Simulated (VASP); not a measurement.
# SrO, band structure: which settings are enough?

SrO, Fm-3m (no. 225), 2 atoms in the cell. TB-mBJ; PAW potentials Sr_sv, O (PBE set). VASP 6.6.1.

Wanted: band energies at the path's corners within 0.1 eV; gap on the path within 0.05 eV.

What the run is for: bands; Route: KPOINTS_OPT.

Band energies at the path's corners: the two highest filled and two next bands alone, counted from the valence top.

POSCAR:
```
SrO
1.0
    0.0000000000      2.5663000000      2.5663000000
    2.5663000000      0.0000000000      2.5663000000
    2.5663000000      2.5663000000      0.0000000000
Sr O
1 1
Direct
    0.5000000000      0.5000000000      0.5000000000
    0.0000000000      0.0000000000      0.0000000000
```

The series start from Plane-wave cutoff (eV): 460; k-point mesh: 6 × 6 × 6; k points a path segment: 12; Precision mode (PREC): Accurate; Aspherical gradient terms in the spheres (LASPH): yes; Electronic threshold (eV): 1e-6. Each series keeps the choices made before it, and each single choice may use up half of a tolerance. Times cover all steps of a run.

## Plane-wave cutoff (eV)

| Plane-wave cutoff (eV) | Band energies at the path's corners, largest deviation (eV) | Gap on the path (eV) | Time (s) |
|---|---|---|---|
| 320 | 0.02 | 4.943 | 57 |
| 400 | 0.01 | 4.916 | 73 |
| 460 | 0.01 | 4.911 | 136 |
| 520 | 0.01 | 4.913 | 124 |
| 640 (reference) | 0.00 | 4.925 | 193 |

Chosen: 320, the loosest value from which every tighter one stays within half of the tolerance.

## k-point mesh

| k-point mesh | Band energies at the path's corners, largest deviation (eV) | Gap on the path (eV) | Time (s) |
|---|---|---|---|
| 3 × 3 × 3 | 0.01 | 4.936 | 50 |
| 4 × 4 × 4 | 0.00 | 4.945 | 61 |
| 5 × 5 × 5 | 0.00 | 4.941 | 52 |
| 6 × 6 × 6 | 0.00 | 4.943 | 57 |
| 8 × 8 × 8 | 0.00 | 4.943 | 64 |
| 9 × 9 × 9 | 0.00 | 4.941 | 86 |
| 12 × 12 × 12 (reference) | 0.00 | 4.942 | 134 |

Chosen: 3 × 3 × 3.

## k points a path segment

| k points a path segment | Band energies at the path's corners, largest deviation (eV) | Gap on the path (eV) | Time (s) |
|---|---|---|---|
| 5 | 0.02 | 4.945 | 35 |
| 8 | 0.02 | 4.945 | 47 |
| 12 | 0.01 | 4.936 | 50 |
| 20 | 0.00 | 4.930 | 60 |
| 32 (reference) | 0.00 | 4.928 | 85 |

Chosen: 5.

## Precision mode (PREC)

| Precision mode (PREC) | Band energies at the path's corners, largest deviation (eV) | Gap on the path (eV) | Time (s) |
|---|---|---|---|
| SingleN | 0.17 | 5.040 | 31 |
| Normal | 0.05 | 4.976 | 32 |
| Accurate (reference) | 0.00 | 4.945 | 35 |

Chosen: Accurate; the one before it in the list is off by more than half of the tolerance.

## Aspherical gradient terms in the spheres (LASPH)

| Aspherical gradient terms in the spheres (LASPH) | Band energies at the path's corners, largest deviation (eV) | Gap on the path (eV) | Time (s) |
|---|---|---|---|
| yes | 0.00 | 4.945 | 35 |
| no | 0.00 | 4.946 | 29 |

Chosen: yes; no other choice that stays within half of the tolerance saves 30 % of the time.

## Electronic threshold (eV)

| Electronic threshold (eV) | Band energies at the path's corners, largest deviation (eV) | Gap on the path (eV) | Time (s) |
|---|---|---|---|
| 0.001 | 6.53 | 15.897 | 14 |
| 0.0001 | 0.00 | 4.945 | 30 |
| 1e-5 | 0.00 | 4.945 | 33 |
| 1e-6 | 0.00 | 4.945 | 35 |
| 1e-7 (reference) | 0.00 | 4.945 | 58 |

Chosen: 0.0001.

## All choices together

| Input | Band energies at the path's corners, largest deviation (eV) | Gap on the path (eV) | Time (s) |
|---|---|---|---|
| the program's defaults (naive) | 0.01 | 4.922 | 30 |
| chosen settings | 0.03 | 4.945 | 30 |
| reference settings throughout | 0.00 | 4.925 | 604 |

The tolerance is met.

## The input

INCAR.step1:
```
  ISMEAR = 0
  SIGMA = 0.03
  LWAVE = T
  LCHARG = F
  NBANDS = 20
  PREC = Accurate
  LASPH = T
  LREAL = F
  ALGO = Normal
  EDIFF = 1E-4
  NELM = 120
  GGA_COMPAT = F
  ENCUT = 320
  EFERMI = MIDGAP
  GGA = PE
```

INCAR.step2, as INCAR.step1 but for:
```
- LWAVE = T
- GGA = PE
+ METAGGA = MBJ
+ LWAVE = F
+ LMIXTAU = T
+ ISTART = 1
```

KPOINTS:
```
Automatic mesh
0
Gamma
  3 3 3
  0 0 0
```

KPOINTS_OPT:
```
path GXWKGLUWLK,UX
5
line-mode
reciprocal
 0.0000000000  0.0000000000  0.0000000000  G
 0.5000000000  0.0000000000  0.5000000000  X

 0.5000000000  0.0000000000  0.5000000000  X
 0.5000000000  0.2500000000  0.7500000000  W

 0.5000000000  0.2500000000  0.7500000000  W
 0.3750000000  0.3750000000  0.7500000000  K

 0.3750000000  0.3750000000  0.7500000000  K
 0.0000000000  0.0000000000  0.0000000000  G

 0.0000000000  0.0000000000  0.0000000000  G
 0.5000000000  0.5000000000  0.5000000000  L

 0.5000000000  0.5000000000  0.5000000000  L
 0.6250000000  0.2500000000  0.6250000000  U

 0.6250000000  0.2500000000  0.6250000000  U
 0.5000000000  0.2500000000  0.7500000000  W

 0.5000000000  0.2500000000  0.7500000000  W
 0.5000000000  0.5000000000  0.5000000000  L

 0.5000000000  0.5000000000  0.5000000000  L
 0.3750000000  0.3750000000  0.7500000000  K

 0.6250000000  0.2500000000  0.6250000000  U
 0.5000000000  0.0000000000  0.5000000000  X
```

Commands (each step's output is kept before the next begins):
```
cat potpaw_PBE.64/Sr_sv/POTCAR potpaw_PBE.64/O/POTCAR > POTCAR
cp INCAR.step1 INCAR
mpirun -np 1 vasp_std > vasp.out
cp INCAR.step2 INCAR
mpirun -np 1 vasp_std > vasp.out
```

The naive input happens to agree within the tolerance here, in 30 s.

Limits: 5 points a segment give these numbers, but are too few to draw the bands.

The chosen input took VASP 6.6.1 30 s on 1 core (Intel Xeon Platinum 8375C @ 2.90GHz (Ice Lake)), a shared host.

## An input that fails: tetrahedra on too few k points

VASP's message: IBZKPT: tetrahedron method fails for NKPT<4. NKPT = 1.

k mesh: 6 × 6 × 6 becomes 1 × 1 × 1.

Changes against the starting input:
```
- ISMEAR = 0
- NELM = 120
+ ISMEAR = -5
+ NELM = 78
```
